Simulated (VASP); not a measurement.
# HfGeTe (P4/nmm) in VASP: further runs

The runs below take HfGeTe through single point, with PBEsol.

Program: VASP 6.6.1. These are calculated values, not measurements. Logs are shortened: lines on timing, memory, paths and dates and some standing lists are left out, and cuts for length are marked.

## Step 1: The cell of the first run

Symmetry: P4/nmm, No. 129, tetragonal system. The conventional cell has a = 3.665 Å, b = 3.665 Å, c = 9.583 Å, α = 90.00°, β = 90.00°, γ = 90.00°. Within 3.7 Å of Hf (site symmetry 4mm) lie 4 Ge at 2.81 Å and 4 Te at 2.90 Å and 4 Hf at 3.67 Å. Within 3.4 Å of Ge (site symmetry -4m2) lie 4 Ge at 2.59 Å and 4 Hf at 2.81 Å. Within 4.1 Å of Te (site symmetry 4mm) lie 5 Hf at 2.90 to 4.02 Å and 8 Te at 3.67 to 3.76 Å and 4 Ge at 3.89 Å.

## Step 2: Single point, PBEsol (biaxial strain in the a-b plane: -4.5 %, then relaxed in part)

Contents of INCAR:

```
SYSTEM = HfGeTe
PREC = Accurate ; ENCUT = 520
EDIFF = 1E-6 ; ISMEAR = 0
SIGMA = 0.1 ; LREAL = .FALSE.
LASPH = .TRUE. ; NELM = 100
ALGO = Normal ; ISIF = 2
LWAVE = .FALSE. ; LCHARG = .TRUE.
GGA = PS ; LELF = .TRUE.
LVHAR = .TRUE. ; NBANDS = 39
```

Contents of KPOINTS:

```
Automatic mesh
0
G
  10 10 4
  0 0 0
```

Contents of POSCAR:

```
HfGeTe
1.0
    3.6652792701      0.0000000000      0.0000000000
    0.0000000000      3.6652792701      0.0000000000
    0.0000000000      0.0000000000      9.5831811443
Hf Ge Te
2 2 2
Direct
    0.0000000000      0.5000000000      0.2220432259
    0.5000000000      0.0000000000      0.7779567741
    0.0000000000      0.0000000000      0.0000000000
    0.5000000000      0.5000000000      0.0000000000
    0.0000000000      0.5000000000      0.6419576232
    0.5000000000      0.0000000000      0.3580423768
```

Potentials or basis: VASP PAW PBE potentials, release 64 (Hf_pv, Ge_d, Te).

Command:

```console
$ cat potpaw_PBE.64/Hf_pv/POTCAR potpaw_PBE.64/Ge_d/POTCAR potpaw_PBE.64/Te/POTCAR > POTCAR
$ mpirun -np 1 vasp_std > vasp.out
```

OUTCAR:

```text
SYSTEM = HfGeTe
   PREC = Accurate
   ENCUT = 520
   EDIFF = 1E-6
   ISMEAR = 0
   LREAL = .FALSE.
   LASPH = .TRUE.
   NELM = 100
   ISIF = 2
   GGA = PS

 ion  position               nearest neighbor table
   1  0.000  0.500  0.222-   3 2.81   4 2.81   3 2.81   4 2.81   6 2.90   6 2.90   6 2.90   6 2.90

   2  0.500  0.000  0.778-   3 2.81   4 2.81   4 2.81   3 2.81   5 2.90   5 2.90   5 2.90   5 2.90

   3  0.000  0.000  0.000-   4 2.59   4 2.59   4 2.59   4 2.59   2 2.81   2 2.81   1 2.81   1 2.81

   4  0.500  0.500  0.000-   3 2.59   3 2.59   3 2.59   3 2.59   2 2.81   1 2.81   1 2.81   2 2.81

   5  0.000  0.500  0.642-   2 2.90   2 2.90   2 2.90   2 2.90
   6  0.500  0.000  0.358-   1 2.90   1 2.90   1 2.90   1 2.90

  LATTYP: Found a simple tetragonal cell.
 ALAT       =     3.6652792701
 C/A-ratio  =     2.6145841662

  Lattice vectors:

 A1 = (   3.6652792701,   0.0000000000,   0.0000000000)
 A2 = (   0.0000000000,   3.6652792701,   0.0000000000)
 A3 = (   0.0000000000,   0.0000000000,   9.5831811443)

Analysis of symmetry for initial positions (statically):
=====================================================================
 Subroutine PRICEL returns:
 Original cell was already a primitive cell.

 Routine SETGRP: Setting up the symmetry group for a
 simple tetragonal supercell.

 Subroutine GETGRP returns: Found 16 space group operations
 (whereof  8 operations were pure point group operations)
 out of a pool of 16 trial point group operations.

The static configuration has the point symmetry D_2d.
 The point group associated with its full space group is D_4h.

Analysis of symmetry for dynamics (positions and initial velocities):
=====================================================================
 Subroutine PRICEL returns:
 Original cell was already a primitive cell.

 Routine SETGRP: Setting up the symmetry group for a
 simple tetragonal supercell.

 Subroutine GETGRP returns: Found 16 space group operations
 (whereof  8 operations were pure point group operations)
 out of a pool of 16 trial point group operations.

The dynamic configuration has the point symmetry D_2d.
 The point group associated with its full space group is D_4h.

 Subroutine INISYM returns: Found 16 space group operations
 (whereof  8 operations are pure point group operations),
 and found     1 'primitive' translations

----------------------------------------------------------------------------------------
[... 104 lines left out ...]
   NSW    =      0    number of steps for IOM
   IBRION =     -1    ionic relax: 0-MD 1-quasi-New 2-CG
   NFREE  =      0    steps in history (QN), initial steepest desc. (CG)
   ISIF   =      2    stress and relaxation
   ISYM   =      2    0-nonsym 1-usesym 2-fastsym
   POTIM  = 0.5000    time-step for ionic-motion
   TEBEG  =    0.0;   TEEND  =   0.0 temperature during run
   PSTRESS=    0.0 pullay stress
   NELECT =      60.0000    total number of electrons
   NUPDOWN=      -1.0000    fix difference up-down
   EMIN   =  10.00;   EMAX   =-10.00  energy-range for DOS
   EFERMI =   0.00;   METHOD = LEGACY
   ISMEAR =     0;   SIGMA  =   0.10  broadening in eV -4-tet -1-fermi 0-gaus
   EFERMI_NEDOS =   21; number of points for ismear=-14 and -15
   IALGO  =     38    algorithm
   IMIX   =      4    mixing-type and parameters
     AMIX     =   0.40;   BMIX     =  1.00
     AMIX_MAG =   1.60;   BMIX_MAG =  1.00
  volume/ion in A,a.u.               =      21.46       144.80
  Fermi-wavevector in a.u.,A,eV,Ry     =   1.269260  2.398554 21.919275  1.611021
  Thomas-Fermi vector in A             =   2.402311
   LORBIT       =      0    0 simple, 1 ext, 2 COOP (PROOUT), +10 PAW based schemes
   GGA     = PS    functional components
   LHFCALC =     F    Hartree Fock is set to
   AEXX    =    0.0000 exact exchange contribution
   IVDW    =     0    specifies the selected vdW correction
   LEPSILON=     F    determine dielectric tensor
   LRPA    =     F    only Hartree local field effects (RPA)
 non-spin polarized calculation
 Gauss-broadening in eV      SIGMA  =   0.10
  energy-cutoff  :      520.00
  volume of cell :      128.74
 maximum number of plane-waves:      3492
 NGX is ok and might be reduce to    28
   NGX = 13   NGY = 13   NGZ = 35

 number of electron      60.0000028 magnetization

 Free energy of the ion-electron system (eV)
  ---------------------------------------------------
  ext. energy  EPLUGINS =         0.00000000
  ---------------------------------------------------
  free energy    TOTEN  =       -42.29895809 eV

  energy without entropy =      -42.29348225  energy(sigma->0) =      -42.29622017

 E-fermi :   7.3054     XC(G=0): -11.1620

 val. band max:        7.2658159861   @ k =   0.3000   0.0000   0.5000
 cond. band min:       7.3113179213   @ k =   0.4000   0.0000   0.5000
 fundamental gap:      0.0455019352
 Fermi energy:         7.3054092153

 k-point     1 :       0.0000    0.0000    0.0000
  band No.  band energies     occupation
      1     -23.8042      2.00000
      2     -23.7955      2.00000
      3     -23.6803      2.00000
      4     -23.6803      2.00000
      5     -23.6798      2.00000
      6     -23.6798      2.00000
[... 997 lines left out ...]
     38      10.8404      0.00000
     39      11.8602      0.00000

 [... further k-points ...]

------------------------ aborting loop because EDIFF is reached ----------------------------------------

  FORCE on cell =-STRESS in cart. coord.  units (eV):
  Direction    XX          YY          ZZ          XY          YZ          ZX
  --------------------------------------------------------------------------------------
  -------------------------------------------------------------------------------------
  Total        2.2767201      2.2767201     -0.1815607      0.0000000     -0.0000000      0.0000000
  in kB       28.3332496     28.3332496     -2.2594805      0.0000000     -0.0000000      0.0000000
  external PRESSURE =      18.1356729 kB  Pullay stress =       0.0000000 kB

 VOLUME and BASIS-vectors are now :
 -----------------------------------------------------------------------------
  energy-cutoff  :      520.00
  volume of cell :      128.74
      direct lattice vectors                 reciprocal lattice vectors
     3.665279270  0.000000000  0.000000000     0.272830507  0.000000000  0.000000000
     0.000000000  3.665279270  0.000000000     0.000000000  0.272830507  0.000000000
     0.000000000  0.000000000  9.583181144     0.000000000  0.000000000  0.104349483

 POSITION                                       TOTAL-FORCE (eV/Angst)
 -----------------------------------------------------------------------------------
      0.00000      1.83264      2.12788         0.000000      0.000000     -0.016528
      1.83264      0.00000      7.45530        -0.000000     -0.000000      0.016528
      0.00000      0.00000      0.00000        -0.000000     -0.000000      0.000000
      1.83264      1.83264      0.00000         0.000000      0.000000      0.000000
      0.00000      1.83264      6.15200        -0.000000      0.000000      0.008019
      1.83264      0.00000      3.43118         0.000000      0.000000     -0.008019
 -----------------------------------------------------------------------------------
    total drift:                                0.000000      0.000000     -0.000000

  FREE ENERGIE OF THE ION-ELECTRON SYSTEM (eV)
  ---------------------------------------------------
  free  energy   TOTEN  =       -42.2989580905 eV

  energy  without entropy=      -42.2934822505  energy(sigma->0) =      -42.29622017
```

stdout:

```text
POSCAR found type information on POSCAR HfGeTe
 POSCAR found :  3 types and       6 ions
 scaLAPACK will be used
 -----------------------------------------------------------------------------
|                                                                             |
|                                                                             |
|     You enforced a specific xc type in the INCAR file but a different       |
|     I HOPE YOU KNOW WHAT YOU ARE DOING!                                     |
|                                                                             |
 -----------------------------------------------------------------------------

 LDA part: xc-table for (Slater+PW92), standard interpolation
 POSCAR, INCAR and KPOINTS ok, starting setup
 FFT: planning ... GRIDC
 FFT: planning ... GRID_SOFT
 FFT: planning ... GRID
 WAVECAR not read
 entering main loop
```

It took 2.5 min on 1 thread of Intel Xeon 6975P-C (Granite Rapids), shared host; peak memory 0.41 GiB.

What came out:

```yaml
Free_energy: -42.2990 eV
Pressure: 1.8 GPa
Largest_force: 0.017 eV/Å
Band_gap_on_the_k_mesh: zero (bands 30 and 31 overlap by 0.34 eV)
```

Forces in eV/Å, atoms in the order of the input:
```
Hf   0.000  0.000 -0.017
Hf   0.000  0.000  0.017
Ge   0.000  0.000  0.000
Ge   0.000  0.000  0.000
Te   0.000  0.000  0.008
Te   0.000  0.000 -0.008
```

Caveat: the cell differs from its parent crystal (biaxial strain in the a-b plane: -4.5 %, then relaxed in part); the PAW data sets were made with another functional, which shifts forces and pressure a little; spin-orbit coupling is left out, which moves the levels of the heavy elements.

## Step 3: Single point, PBEsol (biaxial strain in the a-b plane: +3.0 %, then relaxed in part)

Contents of INCAR:

```
PREC = Accurate
ENCUT = 520
EDIFF = 1E-6
ISMEAR = 0
SIGMA = 0.1
LREAL = F
LASPH = T
NELM = 60
ALGO = Normal
ISIF = 2
LWAVE = F
LCHARG = F
GGA = PS
NBANDS = 39
```

Contents of KPOINTS:

```
Automatic mesh
0
Gamma
  10 10 4
```

Contents of POSCAR:

```
HfGeTe
1.0
    3.9531284275      0.0000000000      0.0000000000
    0.0000000000      3.9531284275      0.0000000000
    0.0000000000      0.0000000000      8.2711409329
Hf Ge Te
2 2 2
Direct
    0.0000000000      0.5000000000      0.2488848335
    0.5000000000      0.0000000000      0.7511151665
    0.0000000000      0.0000000000      0.0000000000
    0.5000000000      0.5000000000      0.0000000000
    0.0000000000      0.5000000000      0.6212308538
    0.5000000000      0.0000000000      0.3787691462
```

Potentials or basis: VASP PAW PBE potentials, release 64 (Hf_pv, Ge_d, Te).

Command:

```console
$ cat potpaw_PBE.64/Hf_pv/POTCAR potpaw_PBE.64/Ge_d/POTCAR potpaw_PBE.64/Te/POTCAR > POTCAR
$ mpirun -np 1 vasp_std > vasp.out
```

Run time: 3 min. Hardware: 1 thread of Intel Xeon 6975P-C (Granite Rapids), shared host; peak memory 0.41 GiB.

The run converged. Its results:

```yaml
Free_energy: -42.2693 eV
Pressure: -3.8 GPa
Largest_force: 0.014 eV/Å
Band_gap_on_the_k_mesh: zero (bands 30 and 31 overlap by 0.30 eV)
```

Forces in eV/Å, atoms in the order of the input:
```
Hf   0.000  0.000 -0.014
Hf   0.000  0.000  0.014
Ge   0.000  0.000  0.000
Ge   0.000  0.000  0.000
Te   0.000  0.000  0.003
Te   0.000  0.000 -0.003
```

Stress tensor (GPa, compression positive):
```
-5.51  0.00  0.00
 0.00 -5.51  0.00
 0.00  0.00 -0.25
```

Levels at points of the mesh, in eV from the Fermi level:
```tsv
k point	band 27	band 28	band 29	band 30	band 31	band 32	band 33	band 34
(0.00, 0.00, 0.00)	-2.07	-0.98	-0.98	-0.37	-0.06	0.47	1.18	1.34
(0.50, 0.00, 0.00)	-1.47	-1.47	-0.78	-0.78	0.36	0.36	1.66	1.66
(0.50, 0.50, 0.00)	-3.34	-3.34	-1.88	-1.88	1.88	1.88	2.58	2.58
(0.00, 0.00, 0.50)	-2.25	-2.04	-0.92	-0.92	0.47	0.74	1.26	1.26
(0.50, 0.00, 0.50)	-1.17	-1.17	-0.40	-0.40	0.84	0.84	1.66	1.66
(0.50, 0.50, 0.50)	-2.75	-2.75	-2.08	-2.08	1.10	1.10	2.22	2.22
```

Caveat: the cell differs from its parent crystal (biaxial strain in the a-b plane: +3.0 %, then relaxed in part); the stress differs along the axes, from -6 to -0 GPa; the PAW data sets were made with another functional, which shifts forces and pressure a little; spin-orbit coupling is left out, which moves the levels of the heavy elements.

(Continued in part 2 of 2.)

The gap in the log of VASP goes by the Fermi energy; the results here count the filled bands.